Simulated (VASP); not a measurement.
# SnSe2 in VASP: further runs

Runs on SnSe2. Level: PBE. Tasks: single point, relaxation of cell and atoms.

Everything below comes from runs of VASP 6.6.1. Logs are shortened: lines on timing, memory, paths and dates and some standing lists are left out, and cuts for length are marked.

**1. Starting point**

The cell holds a slab with vacuum, 3 atoms: a = 3.811 Å, b = 3.811 Å, c = 13.056 Å, α = 90.00°, β = 90.00°, γ = 120.00°.

**2. Single point, PBE**

INCAR reads:

```
SYSTEM = SnSe2
PREC = Accurate
ENCUT = 460
EDIFF = 1E-7
ISMEAR = 0
SIGMA = 0.05
LREAL = .FALSE.
LASPH = .TRUE.
NELM = 120
ALGO = Normal
ISIF = 2
LWAVE = .FALSE.
LCHARG = .FALSE.
LDIPOL = .TRUE.
IDIPOL = 3
DIPOL = 0.5 0.5 0.500
GGA = PE
NBANDS = 24
LVHAR = .TRUE.
LVACPOTAV = .TRUE.
```

KPOINTS reads:

```
regular mesh
0
G
  9 9 1
  0 0 0
```

POSCAR reads:

```
SnSe2
1.0
    3.8110000000      0.0000000000      0.0000000000
   -1.9055000000      3.3004228100      0.0000000000
    0.0000000000      0.0000000000     13.0557280000
Se Sn
2 1
Direct
    0.6666666667      0.3333333333      0.3829736649
    0.3333333333      0.6666666667      0.6170263351
    0.0000000000      0.0000000000      0.5000000000
```

Potentials or basis: VASP PAW PBE potentials, release 64 (Se, Sn_d).

Launch:

```console
$ cat potpaw_PBE.64/Se/POTCAR potpaw_PBE.64/Sn_d/POTCAR > POTCAR
$ mpirun -np 1 vasp_std > vasp.out
```

OUTCAR:

```text
SYSTEM = SnSe2
   PREC = Accurate
   ENCUT = 460
   EDIFF = 1E-7
   ISMEAR = 0
   LREAL = .FALSE.
   LASPH = .TRUE.
   NELM = 120
   ISIF = 2
   GGA = PE

 Found     12 irreducible k-points:

 Following reciprocal coordinates:
            Coordinates               Weight
  0.000000  0.000000  0.000000      1.000000
  0.111111  0.000000  0.000000      6.000000
  0.222222 -0.000000  0.000000      6.000000
  0.333333 -0.000000  0.000000      6.000000
  0.444444 -0.000000  0.000000      6.000000
  0.111111  0.111111  0.000000      6.000000
   k-points           NKPTS =     12   k-points in BZ     NKDIM =     12   number of bands    NBANDS=     24
   number of dos      NEDOS =    301   number of ions     NIONS =      3
   total plane-waves  NPLWV =  75264
   dimension x,y,z NGX =    28 NGY =   28 NGZ =   96
   dimension x,y,z NGXF=    56 NGYF=   56 NGZF=  192
   ions per type =               2   1
   NGX,Y,Z   is equivalent  to a cutoff of  12.21, 12.21, 12.22 a.u.
   NGXF,Y,Z  is equivalent  to a cutoff of  24.43, 24.43, 24.45 a.u.
 SYSTEM =  SnSe2
   PREC   = accura    normal or accurate (medium, high low for compatibility)
   ISTART =      0    job   : 0-new  1-cont  2-samecut
   ICHARG =      2    charge: 1-file 2-atom 10-const
   ISPIN  =      1    spin polarized calculation?
   LNONCOLLINEAR =      F non collinear calculations
   LSORBIT =      F    spin-orbit coupling
   LASPH  =      T    aspherical Exc in radial PAW
   ENCUT  =  460.0 eV  33.81 Ry    5.81 a.u.   6.66  6.66 22.83*2*pi/ulx,y,z
   NELM   =    120;   NELMIN=  2; NELMDL= -5     # of ELM steps
   EDIFF  = 0.1E-06   stopping-criterion for ELM
   LREAL  =      F    real-space projection
   EDIFFG = 0.1E-05   stopping-criterion for IOM
   NSW    =      0    number of steps for IOM
   IBRION =     -1    ionic relax: 0-MD 1-quasi-New 2-CG
   NFREE  =      0    steps in history (QN), initial steepest desc. (CG)
   ISIF   =      2    stress and relaxation
   ISYM   =      2    0-nonsym 1-usesym 2-fastsym
   POTIM  = 0.5000    time-step for ionic-motion
   TEBEG  =    0.0;   TEEND  =   0.0 temperature during run
   PSTRESS=    0.0 pullay stress
   NELECT =      26.0000    total number of electrons
   NUPDOWN=      -1.0000    fix difference up-down
   EMIN   =  10.00;   EMAX   =-10.00  energy-range for DOS
   EFERMI =   0.00;   METHOD = LEGACY
   ISMEAR =     0;   SIGMA  =   0.05  broadening in eV -4-tet -1-fermi 0-gaus
   EFERMI_NEDOS =   21; number of points for ismear=-14 and -15
   IALGO  =     38    algorithm
   IMIX   =      4    mixing-type and parameters
     AMIX     =   0.40;   BMIX     =  1.00
     AMIX_MAG =   1.60;   BMIX_MAG =  1.00
  volume/ion in A,a.u.               =      54.74       369.39
  Fermi-wavevector in a.u.,A,eV,Ry     =   0.885651  1.673638 10.672112  0.784378
  Thomas-Fermi vector in A             =   2.006713
   LORBIT       =      0    0 simple, 1 ext, 2 COOP (PROOUT), +10 PAW based schemes
   GGA     = PE    functional components
   LHFCALC =     F    Hartree Fock is set to
   AEXX    =    0.0000 exact exchange contribution
   IVDW    =     0    specifies the selected vdW correction
   LEPSILON=     F    determine dielectric tensor
   LRPA    =     F    only Hartree local field effects (RPA)
 non-spin polarized calculation
 Gauss-broadening in eV      SIGMA  =   0.05
  energy-cutoff  :      460.00
  volume of cell :      164.21
 maximum number of plane-waves:      3713
 NGX is ok and might be reduce to    28
   NGX = 13   NGY = 13   NGZ = 45

 dipolmoment           0.000000      0.000000     -0.000000 electrons x Angstroem

 number of electron      26.0000002 magnetization

 dipolmoment           0.000000      0.000000      0.000000 electrons x Angstroem

 Free energy of the ion-electron system (eV)
  ---------------------------------------------------
  ext. energy  EPLUGINS =         0.00000000
  ---------------------------------------------------
  free energy    TOTEN  =       -11.77368836 eV

  energy without entropy =      -11.77368836  energy(sigma->0) =      -11.77368836

 E-fermi :  -1.1127     XC(G=0):  -5.1649

 val. band max:       -1.3551373399   @ k =   0.1111   0.0000   0.0000
 cond. band min:      -0.3244527548   @ k =   0.4444  -0.0000   0.0000
 fundamental gap:      1.0306845851
 Fermi energy:        -1.1126669249

 k-point     1 :       0.0000    0.0000    0.0000
  band No.  band energies     occupation
      1     -22.4648      2.00000
      2     -22.4648      2.00000
      3     -22.4244      2.00000
      4     -22.4106      2.00000
      5     -22.4106      2.00000
      6     -15.0719      2.00000
[... 16 lines left out ...]
     23       7.8015      0.00000
     24       8.9166      0.00000

 k-point     2 :       0.1111    0.0000    0.0000
  band No.  band energies     occupation
      1     -22.4710      2.00000
      2     -22.4605      2.00000
      3     -22.4210      2.00000
      4     -22.4133      2.00000
      5     -22.4097      2.00000
      6     -14.9487      2.00000
[... 16 lines left out ...]
     23       7.8635      0.00000
     24       8.6871      0.00000

 k-point     3 :       0.2222   -0.0000    0.0000
  band No.  band energies     occupation
      1     -22.4883      2.00000
      2     -22.4517      2.00000
      3     -22.4220      2.00000
      4     -22.4086      2.00000
      5     -22.4053      2.00000
      6     -14.5938      2.00000
[... 16 lines left out ...]
     23       8.1242      0.00000
     24       8.3869      0.00000

 k-point     4 :       0.3333   -0.0000    0.0000
  band No.  band energies     occupation
      1     -22.5093      2.00000
      2     -22.4461      2.00000
      3     -22.4287      2.00000
      4     -22.3964      2.00000
      5     -22.3959      2.00000
      6     -14.0681      2.00000
[... 16 lines left out ...]
     23       9.2443      0.00000
     24       9.5183      0.00000

 k-point     5 :       0.4444   -0.0000    0.0000
  band No.  band energies     occupation
      1     -22.5233      2.00000
      2     -22.4446      2.00000
      3     -22.4330      2.00000
      4     -22.3882      2.00000
      5     -22.3874      2.00000
      6     -13.5483      2.00000
[... 16 lines left out ...]
     23       9.3260      0.00000
     24      10.0095      0.00000

 k-point     6 :       0.1111    0.1111    0.0000
  band No.  band energies     occupation
      1     -22.4811      2.00000
      2     -22.4560      2.00000
      3     -22.4173      2.00000
      4     -22.4157      2.00000
      5     -22.4057      2.00000
      6     -14.7091      2.00000
[... 16 lines left out ...]
     23       8.3664      0.00000
     24       8.4732      0.00000

 [... further k-points ...]

------------------------ aborting loop because EDIFF is reached ----------------------------------------

  FORCE on cell =-STRESS in cart. coord.  units (eV):
  Direction    XX          YY          ZZ          XY          YZ          ZX
  --------------------------------------------------------------------------------------
  -------------------------------------------------------------------------------------
  Total        2.1502834      2.1502834      2.6916913      0.0000000      0.0000000     -0.0000000
  in kB       20.9795737     20.9795736     26.2619043      0.0000000      0.0000000     -0.0000000
  external PRESSURE =      22.7403505 kB  Pullay stress =       0.0000000 kB

 VOLUME and BASIS-vectors are now :
 -----------------------------------------------------------------------------
  energy-cutoff  :      460.00
  volume of cell :      164.21
      direct lattice vectors                 reciprocal lattice vectors
     3.811000000  0.000000000  0.000000000     0.262398321  0.151495741  0.000000000
    -1.905500000  3.300422810  0.000000000     0.000000000  0.302991482  0.000000000
     0.000000000  0.000000000 13.055728000     0.000000000  0.000000000  0.076594733

 POSITION                                       TOTAL-FORCE (eV/Angst)
 -----------------------------------------------------------------------------------
      1.90550      1.10014      5.00000        -0.000000      0.000000     -0.883114
     -0.00000      2.20028      8.05573         0.000000     -0.000000      0.883114
      0.00000      0.00000      6.52786        -0.000000      0.000000      0.000000
 -----------------------------------------------------------------------------------
    total drift:                               -0.000000     -0.000000      0.000000

  FREE ENERGIE OF THE ION-ELECTRON SYSTEM (eV)
  ---------------------------------------------------
  free  energy   TOTEN  =       -11.7736883626 eV

  energy  without entropy=      -11.7736883626  energy(sigma->0) =      -11.77368836

 vacuum level on the upper side and lower side of the slab         4.747         4.747
```

Wall time 29 s (1 thread of Intel Xeon 6975P-C (Granite Rapids), shared host); peak memory 0.25 GiB.

The run converged, but some of its settings lie outside the range that counts as converged, so its numbers aren't taken as properties of the slab.

Results:

```
Free energy                            : -11.7737 eV
Largest force                          : 0.883 eV/Å
Band gap on the k mesh                 : 1.03 eV, indirect (least direct gap 1.31 eV)
Ionisation potential of the upper face : 6.10 eV
```

Caveat: spin-orbit coupling is left out, which moves the levels of the heavy elements.

**3. Single point, PBE**

This run uses another cell than the first one, of 63.12 Å³/atom, 1.153 times its volume.

INCAR: that of step 2 with these lines changed.

```diff
@@ -2,3 +2,3 @@
 PREC = Accurate
-ENCUT = 460
+ENCUT = 650
 EDIFF = 1E-7
```

KPOINTS reads:

```
regular mesh
0
G
  7 7 1
  0 0 0
```

POSCAR reads:

```
SnSe2
1.0
    3.8110000000      0.0000000000      0.0000000000
   -1.9055000000      3.3004228100      0.0000000000
    0.0000000000      0.0000000000     15.0557280000
Se Sn
2 1
Direct
    0.6666666667      0.3333333333      0.3985194206
    0.3333333333      0.6666666667      0.6014805794
    0.0000000000      0.0000000000      0.5000000000
```

Potentials or basis: VASP PAW PBE potentials, release 64 (Se, Sn_d).

Launch:

```console
$ cat potpaw_PBE.64/Se/POTCAR potpaw_PBE.64/Sn_d/POTCAR > POTCAR
$ mpirun -np 1 vasp_std > vasp.out
```

OUTCAR:

```text
SYSTEM = SnSe2
   PREC = Accurate
   ENCUT = 650
   EDIFF = 1E-7
   ISMEAR = 0
   LREAL = .FALSE.
   LASPH = .TRUE.
   NELM = 120
   ISIF = 2
   GGA = PE

 Found      8 irreducible k-points:

 Following reciprocal coordinates:
            Coordinates               Weight
  0.000000  0.000000  0.000000      1.000000
  0.142857  0.000000  0.000000      6.000000
  0.285714  0.000000  0.000000      6.000000
  0.428571  0.000000  0.000000      6.000000
  0.142857  0.142857  0.000000      6.000000
  0.285714  0.142857  0.000000     12.000000
   k-points           NKPTS =      8   k-points in BZ     NKDIM =      8   number of bands    NBANDS=     24
   number of dos      NEDOS =    301   number of ions     NIONS =      3
   total plane-waves  NPLWV = 129024
   dimension x,y,z NGX =    32 NGY =   32 NGZ =  126
   dimension x,y,z NGXF=    64 NGYF=   64 NGZF=  252
   ions per type =               2   1
   NGX,Y,Z   is equivalent  to a cutoff of  13.96, 13.96, 13.91 a.u.
   NGXF,Y,Z  is equivalent  to a cutoff of  27.92, 27.92, 27.83 a.u.
 SYSTEM =  SnSe2
   PREC   = accura    normal or accurate (medium, high low for compatibility)
   ISTART =      0    job   : 0-new  1-cont  2-samecut
   ICHARG =      2    charge: 1-file 2-atom 10-const
   ISPIN  =      1    spin polarized calculation?
   LNONCOLLINEAR =      F non collinear calculations
[... 59 lines left out ...]
 cond. band min:      -0.9150273115   @ k =   0.4286   0.0000   0.0000
 fundamental gap:      1.0598020365
 Fermi energy:        -1.7318250110

 k-point     1 :       0.0000    0.0000    0.0000
  band No.  band energies     occupation
      1     -23.0958      2.00000
      2     -23.0958      2.00000
      3     -23.0558      2.00000
      4     -23.0418      2.00000
      5     -23.0418      2.00000
      6     -15.7013      2.00000
[... 151 lines left out ...]
     23       8.1517      0.00000
     24       8.3095      0.00000

 [... further k-points ...]

------------------------ aborting loop because EDIFF is reached ----------------------------------------

  FORCE on cell =-STRESS in cart. coord.  units (eV):
  Direction    XX          YY          ZZ          XY          YZ          ZX
  --------------------------------------------------------------------------------------
  -------------------------------------------------------------------------------------
  Total        2.1704079      2.1704079      2.6868000      0.0000000      0.0000000      0.0000000
  in kB       18.3629160     18.3629160     22.7318950      0.0000000      0.0000000      0.0000000
  external PRESSURE =      19.8192423 kB  Pullay stress =       0.0000000 kB

 VOLUME and BASIS-vectors are now :
 -----------------------------------------------------------------------------
  energy-cutoff  :      650.00
  volume of cell :      189.37
      direct lattice vectors                 reciprocal lattice vectors
     3.811000000  0.000000000  0.000000000     0.262398321  0.151495741  0.000000000
    -1.905500000  3.300422810  0.000000000     0.000000000  0.302991482  0.000000000
     0.000000000  0.000000000 15.055728000     0.000000000  0.000000000  0.066419903

 POSITION                                       TOTAL-FORCE (eV/Angst)
 -----------------------------------------------------------------------------------
      1.90550      1.10014      6.00000        -0.000000      0.000000     -0.880227
     -0.00000      2.20028      9.05573         0.000000     -0.000000      0.880227
      0.00000      0.00000      7.52786        -0.000000      0.000000      0.000000
 -----------------------------------------------------------------------------------
    total drift:                               -0.000000     -0.000000      0.000000

  FREE ENERGIE OF THE ION-ELECTRON SYSTEM (eV)
  ---------------------------------------------------
  free  energy   TOTEN  =       -11.7701297021 eV

  energy  without entropy=      -11.7701297021  energy(sigma->0) =      -11.77012970

 vacuum level on the upper side and lower side of the slab         4.117         4.117
```

OSZICAR:

```text
N       E                     dE             d eps       ncg     rms          rms(c)
DAV:   1     0.214186211253E+03    0.21419E+03   -0.12193E+04   384   0.110E+03
DAV:   2     0.155234259050E+02   -0.19866E+03   -0.18840E+03   432   0.255E+02
DAV:   3    -0.111051987236E+02   -0.26629E+02   -0.26096E+02   512   0.992E+01
[... 12 lines left out ...]
DAV:  16    -0.117701237703E+02   -0.85229E-05   -0.12466E-07   376   0.251E-03    0.631E-04
DAV:  17    -0.117701289128E+02   -0.51426E-05   -0.83680E-08   360   0.907E-04    0.723E-04
DAV:  18    -0.117701295839E+02   -0.67101E-06   -0.18434E-08   376   0.821E-04    0.181E-04
DAV:  19    -0.117701296954E+02   -0.11152E-06   -0.35157E-09   368   0.269E-04    0.114E-04
DAV:  20    -0.117701297021E+02   -0.67539E-08   -0.22261E-10   392   0.976E-05
   1 F= -.11770130E+02 E0= -.11770130E+02  d E =-.190600E-12
```

It took 47 s on 1 thread of Intel Xeon 6975P-C (Granite Rapids), shared host; peak memory 0.36 GiB.

These settings aren't checked as converged: the numbers below hold their error.

What came out:

| Quantity | Value |
| --- | --- |
| Free energy | -11.7701 eV |
| Largest force | 0.880 eV/Å |
| Band gap on the k mesh | 1.06 eV, indirect (least direct gap 1.34 eV) |
| Ionisation potential of the upper face | 6.09 eV |

Caveat: spin-orbit coupling is left out, which moves the levels of the heavy elements.

(Continued in part 2 of 2.)
